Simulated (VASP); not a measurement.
# Ta5HF in VASP: single point with PBEsol

Aim: the single point of Ta5HF with PBEsol.

Everything below comes from runs of VASP 6.6.1. Logs are shortened: lines on timing, memory, paths and dates and some standing lists are left out, and cuts for length are marked.

### 1 The cell of the first run

The cell holds a slab with vacuum, 7 atoms: a = 3.281 Å, b = 3.281 Å, c = 26.111 Å, α = 90.00°, β = 90.00°, γ = 90.00°.

### 2 Single point, PBEsol

INCAR

```
PREC     = Accurate       # precision mode
ENCUT    = 520            # plane-wave cutoff, eV
EDIFF    = 1E-6           # SCF threshold, eV
ISMEAR   = 0              # smearing method
SIGMA    = 0.1            # smearing width, eV
LREAL    = F              # projectors in reciprocal space
LASPH    = T              # aspherical terms in the spheres
NELM     = 120            # most SCF steps
ALGO     = Normal         # electronic algorithm
ISIF     = 2              # what is computed and relaxed
LWAVE    = F              # write WAVECAR
LCHARG   = T              # write CHGCAR
LDIPOL   = T            
IDIPOL   = 3            
DIPOL    = 0.5 0.5 0.499
GGA      = PS             # functional
LELF     = T              # ELF
LVHAR    = T            
LVACPOTAV= T            
NBANDS   = 40             # bands
GGA_COMPAT= F            
NELMDL   = -8
```

KPOINTS

```
regular mesh
0
Gamma
  9 9 1
```

POSCAR

```
Ta5HF
1.0
    3.2805195245      0.0000000000      0.0000000000
    0.0000000000      3.2805195245      0.0000000000
    0.0000000000      0.0000000000     26.1110390491
Ta F H
5 1 1
Direct
    0.5000000000      0.5000000000      0.3255328133
    0.0000000000      0.0000000000      0.3883514457
    0.5007537785      0.5005920472      0.4510202855
   -0.0000099170      0.0004323086      0.5167715950
    0.5004702073      0.5010659337      0.5763580683
   -0.4712665434     -0.4833843702      0.6478614537
    0.0279667869      0.0139641319      0.5892373361
```

Potentials or basis: VASP PAW PBE potentials, release 64 (Ta_pv, F, H).

Launch:

```sh
$ cat potpaw_PBE.64/Ta_pv/POTCAR potpaw_PBE.64/F/POTCAR potpaw_PBE.64/H/POTCAR > POTCAR
$ mpirun -np 1 vasp_std > vasp.out
```

OUTCAR:

```text
PREC = Accurate
   ENCUT = 520
   EDIFF = 1E-6
   ISMEAR = 0
   LREAL = F
   LASPH = T
   NELM = 120
   ISIF = 2
   GGA = PS
   NELMDL = -8

 ion  position               nearest neighbor table
   1  0.500  0.500  0.326-   2 2.84   2 2.84   2 2.84   2 2.84   3 3.28
   2  0.000  0.000  0.388-   3 2.84   3 2.84   3 2.84   1 2.84   1 2.84   1 2.84   1 2.84   3 2.84
                             4 3.35
   3  0.501  0.501  0.451-   2 2.84   2 2.84   2 2.84   2 2.84   4 2.88   4 2.88   4 2.89   4 2.89
                             5 3.27   1 3.28
   4  1.000  0.000  0.517-   7 1.89   5 2.79   5 2.79   5 2.79   5 2.80   3 2.88   3 2.88   3 2.89
                             3 2.89   2 3.35
   5  0.500  0.501  0.576-   6 1.87   4 2.79   4 2.79   4 2.79   4 2.80   3 3.27
   6  0.529  0.517  0.648-   5 1.87
   7  0.028  0.014  0.589-   4 1.89

  LATTYP: Found a simple tetragonal cell.
 ALAT       =     3.2805195245
 C/A-ratio  =     7.9594219312

  Lattice vectors:

 A1 = (   3.2805195245,   0.0000000000,   0.0000000000)
 A2 = (   0.0000000000,   3.2805195245,   0.0000000000)
 A3 = (   0.0000000000,   0.0000000000,  26.1110390491)

Analysis of symmetry for initial positions (statically):
=====================================================================
 Subroutine PRICEL returns:
 Original cell was already a primitive cell.

 Routine SETGRP: Setting up the symmetry group for a
 simple tetragonal supercell.

 Subroutine GETGRP returns: Found  1 space group operations
 (whereof  1 operations were pure point group operations)
 out of a pool of 16 trial point group operations.

The static configuration has the point symmetry C_1 .

Analysis of symmetry for dynamics (positions and initial velocities):
=====================================================================
 Subroutine PRICEL returns:
 Original cell was already a primitive cell.

 Routine SETGRP: Setting up the symmetry group for a
 simple tetragonal supercell.

 Subroutine GETGRP returns: Found  1 space group operations
 (whereof  1 operations were pure point group operations)
 out of a pool of 16 trial point group operations.

The dynamic configuration has the point symmetry C_1 .

 Subroutine INISYM returns: Found  1 space group operations
 (whereof  1 operations are pure point group operations),
 and found     1 'primitive' translations

----------------------------------------------------------------------------------------

                                     Primitive cell

  volume of cell :     281.0020

  direct lattice vectors                    reciprocal lattice vectors
     3.280519524  0.000000000  0.000000000     0.304829766  0.000000000  0.000000000
     0.000000000  3.280519524  0.000000000     0.000000000  0.304829766  0.000000000
     0.000000000  0.000000000 26.111039049     0.000000000  0.000000000  0.038297978

  length of vectors
     3.280519524  3.280519524 26.111039049     0.304829766  0.304829766  0.038297978

  position of ions in fractional coordinates (direct lattice)
     0.500000000  0.500000000  0.325532813
     0.000000000  0.000000000  0.388351446
     0.500753778  0.500592047  0.451020286
     0.999990083  0.000432309  0.516771595
     0.500470207  0.501065934  0.576358068
     0.528733457  0.516615630  0.647861454
     0.027966787  0.013964132  0.589237336

  ion indices of the primitive-cell ions
   primitive index   ion index
                 1           1
                 2           2
                 3           3
                 4           4
                 5           5
                 6           6
                 7           7

----------------------------------------------------------------------------------------

 KPOINTS: regular mesh

Automatic generation of k-mesh.
 Grid dimensions read from file:
 generate k-points for:    9    9    1

 Generating k-lattice:

  Cartesian coordinates                     Fractional coordinates (reciprocal lattice)
     0.033869974  0.000000000  0.000000000     0.111111111  0.000000000  0.000000000
     0.000000000  0.033869974  0.000000000     0.000000000  0.111111111  0.000000000
     0.000000000  0.000000000  0.038297978     0.000000000  0.000000000  1.000000000

  Length of vectors
     0.033869974  0.033869974  0.038297978

  Shift w.r.t. Gamma in fractional coordinates (k-lattice)
     0.000000000  0.000000000  0.000000000

 Subroutine IBZKPT returns following result:
 ===========================================

 Found     41 irreducible k-points:

 Following reciprocal coordinates:
            Coordinates               Weight
  0.000000  0.000000  0.000000      1.000000
  0.111111  0.000000  0.000000      2.000000
  0.000000  0.111111  0.000000      2.000000
  0.222222  0.000000  0.000000      2.000000
  0.000000  0.222222  0.000000      2.000000
  0.333333  0.000000  0.000000      2.000000
[... 16 lines left out ...]
  0.111111  0.444444  0.000000      2.000000
  0.222222  0.222222  0.000000      2.000000
 [... further k-points ...]
   k-points           NKPTS =     41   k-points in BZ     NKDIM =     41   number of bands    NBANDS=     40
   number of dos      NEDOS =    301   number of ions     NIONS =      7
   total plane-waves  NPLWV = 112896
   dimension x,y,z NGX =    24 NGY =   24 NGZ =  196
   dimension x,y,z NGXF=    48 NGYF=   48 NGZF=  392
   ions per type =               5   1   1
   NGX,Y,Z   is equivalent  to a cutoff of  12.16, 12.16, 12.48 a.u.
   NGXF,Y,Z  is equivalent  to a cutoff of  24.32, 24.32, 24.96 a.u.
 SYSTEM =  unknown system
   PREC   = accura    normal or accurate (medium, high low for compatibility)
   ISTART =      0    job   : 0-new  1-cont  2-samecut
   ICHARG =      2    charge: 1-file 2-atom 10-const
   ISPIN  =      1    spin polarized calculation?
   LNONCOLLINEAR =      F non collinear calculations
   LSORBIT =      F    spin-orbit coupling
   LASPH  =      T    aspherical Exc in radial PAW
   ENCUT  =  520.0 eV  38.22 Ry    6.18 a.u.   6.10  6.10 48.55*2*pi/ulx,y,z
   NELM   =    120;   NELMIN=  2; NELMDL= -8     # of ELM steps
   EDIFF  = 0.1E-05   stopping-criterion for ELM
   LREAL  =      F    real-space projection
   EDIFFG = 0.1E-04   stopping-criterion for IOM
   NSW    =      0    number of steps for IOM
   IBRION =     -1    ionic relax: 0-MD 1-quasi-New 2-CG
   NFREE  =      0    steps in history (QN), initial steepest desc. (CG)
   ISIF   =      2    stress and relaxation
   ISYM   =      2    0-nonsym 1-usesym 2-fastsym
   POTIM  = 0.5000    time-step for ionic-motion
   TEBEG  =    0.0;   TEEND  =   0.0 temperature during run
   PSTRESS=    0.0 pullay stress
   NELECT =      63.0000    total number of electrons
   NUPDOWN=      -1.0000    fix difference up-down
   EMIN   =  10.00;   EMAX   =-10.00  energy-range for DOS
   EFERMI =   0.00;   METHOD = LEGACY
   ISMEAR =     0;   SIGMA  =   0.10  broadening in eV -4-tet -1-fermi 0-gaus
   EFERMI_NEDOS =   21; number of points for ismear=-14 and -15
   IALGO  =     38    algorithm
   IMIX   =      4    mixing-type and parameters
     AMIX     =   0.40;   BMIX     =  1.00
     AMIX_MAG =   1.60;   BMIX_MAG =  1.00
  volume/ion in A,a.u.               =      40.14       270.90
  Fermi-wavevector in a.u.,A,eV,Ry     =   0.994532  1.879392 13.457426  0.989093
  Thomas-Fermi vector in A             =   2.126489
   LORBIT       =      0    0 simple, 1 ext, 2 COOP (PROOUT), +10 PAW based schemes
   GGA     = PS    functional components
   LHFCALC =     F    Hartree Fock is set to
   AEXX    =    0.0000 exact exchange contribution
   IVDW    =     0    specifies the selected vdW correction
   LEPSILON=     F    determine dielectric tensor
   LRPA    =     F    only Hartree local field effects (RPA)
 non-spin polarized calculation
 Gauss-broadening in eV      SIGMA  =   0.10
  energy-cutoff  :      520.00
  volume of cell :      281.00
 maximum number of plane-waves:      7621
   NGX = 13   NGY = 13   NGZ = 97

 dipolmoment           0.000000      0.000000     -0.020591 electrons x Angstroem

 number of electron      63.0000013 magnetization

 dipolmoment           0.000000      0.000000      0.132789 electrons x Angstroem

 Free energy of the ion-electron system (eV)
  ---------------------------------------------------
  ext. energy  EPLUGINS =         0.00000000
  ---------------------------------------------------
  free energy    TOTEN  =       -69.32232736 eV

  energy without entropy =      -69.29211746  energy(sigma->0) =      -69.30722241

 E-fermi :  -1.3550     XC(G=0):  -5.2593

 val. band max:       -1.3580504371   @ k =   0.0000   0.3333   0.0000
 cond. band min:      -1.3407387960   @ k =   0.1111   0.1111   0.0000
 fundamental gap:      0.0173116412
 Fermi energy:        -1.3549871601

 k-point     1 :       0.0000    0.0000    0.0000
  band No.  band energies     occupation
      1     -36.7248      2.00000
      2     -36.2460      2.00000
      3     -36.2451      2.00000
      4     -36.1188      2.00000
      5     -35.9430      2.00000
      6     -35.9429      2.00000
[... 32 lines left out ...]
     39       1.4361      0.00000
     40       1.4476      0.00000

 k-point     2 :       0.1111    0.0000    0.0000
  band No.  band energies     occupation
      1     -36.7264      2.00000
      2     -36.2783      2.00000
      3     -36.2387      2.00000
      4     -36.1225      2.00000
      5     -35.9745      2.00000
      6     -35.9356      2.00000
[... 32 lines left out ...]
     39       0.8152      0.00000
     40       1.6076      0.00000

 k-point     3 :       0.0000    0.1111    0.0000
  band No.  band energies     occupation
      1     -36.7263      2.00000
      2     -36.2793      2.00000
      3     -36.2378      2.00000
      4     -36.1225      2.00000
      5     -35.9745      2.00000
      6     -35.9356      2.00000
[... 853 lines left out ...]
  band No.  band energies     occupation
      1     -36.7350      2.00000
      2     -36.4963      2.00000
      3     -36.2198      2.00000
      4     -36.1760      2.00000
      5     -36.1563      2.00000
      6     -35.9141      2.00000
[... 32 lines left out ...]
     39       1.5828      0.00000
     40       1.8049      0.00000

 k-point    24 :       0.2222    0.2222    0.0000
  band No.  band energies     occupation
      1     -36.7220      2.00000
      2     -36.3433      2.00000
      3     -36.3331      2.00000
      4     -36.1278      2.00000
      5     -36.0396      2.00000
      6     -36.0179      2.00000
[... 32 lines left out ...]
     39       2.0257      0.00000
     40       2.1372      0.00000

 [... further k-points ...]

------------------------ aborting loop because EDIFF is reached ----------------------------------------

  FORCE on cell =-STRESS in cart. coord.  units (eV):
  Direction    XX          YY          ZZ          XY          YZ          ZX
  --------------------------------------------------------------------------------------
  -------------------------------------------------------------------------------------
  Total       -3.3989944     -3.4188269     -1.8938007      0.0226124     -0.0219219     -0.0165447
  in kB      -19.3799040    -19.4929822    -10.7978044      0.1289284     -0.1249912     -0.0943324
  external PRESSURE =     -16.5568969 kB  Pullay stress =       0.0000000 kB

 VOLUME and BASIS-vectors are now :
 -----------------------------------------------------------------------------
  energy-cutoff  :      520.00
  volume of cell :      281.00
      direct lattice vectors                 reciprocal lattice vectors
     3.280519524  0.000000000  0.000000000     0.304829766  0.000000000  0.000000000
     0.000000000  3.280519524  0.000000000     0.000000000  0.304829766  0.000000000
     0.000000000  0.000000000 26.111039049     0.000000000  0.000000000  0.038297978

 POSITION                                       TOTAL-FORCE (eV/Angst)
 -----------------------------------------------------------------------------------
      1.64026      1.64026      8.50000        -0.002772     -0.002054      1.405203
      0.00000      0.00000     10.14026         0.008631      0.007705     -1.416809
      1.64273      1.64220     11.77661         0.001038     -0.000161     -0.001671
      3.28049      0.00142     13.49344        -0.000468     -0.000514     -0.013194
      1.64180      1.64376     15.04931        -0.011338     -0.005934     -0.208527
      1.73452      1.69477     16.91634         0.005233      0.001153      0.215008
      0.09175      0.04581     15.38560        -0.000324     -0.000194      0.019989
 -----------------------------------------------------------------------------------
    total drift:                               -0.000338      0.000035     -0.001193

  FREE ENERGIE OF THE ION-ELECTRON SYSTEM (eV)
  ---------------------------------------------------
  free  energy   TOTEN  =       -69.3223273561 eV

  energy  without entropy=      -69.2921174556  energy(sigma->0) =      -69.30722241

 vacuum level on the upper side and lower side of the slab         4.980         2.747
```

Wall time 17 min (1 thread of Oxide Virtual Turin-like, shared host); peak memory 0.53 GiB.

What came out:

```
Free energy            : -69.3223 eV
Largest force          : 1.417 eV/Å
Band gap on the k mesh : zero (an odd number of electrons rules out a gap without spin polarisation)
```

Forces in eV/Å, atoms in the order of the input:
```
Ta  -0.003 -0.002  1.405
Ta   0.009  0.008 -1.417
Ta   0.001  0.000 -0.002
Ta   0.000 -0.001 -0.013
Ta  -0.011 -0.006 -0.209
F    0.005  0.001  0.215
H    0.000  0.000  0.020
```

Levels at points of the mesh, in eV from the Fermi level:
```
           k point  band 30  band 31  band 32  band 33  band 34  band 35
(0.00, 0.00, 0.00)     0.46     0.56     0.56     0.69     0.79     1.26
```

Caveat: the PAW data sets were made with another functional, which shifts forces and pressure a little; spin-orbit coupling is left out, which moves the levels of the heavy elements.
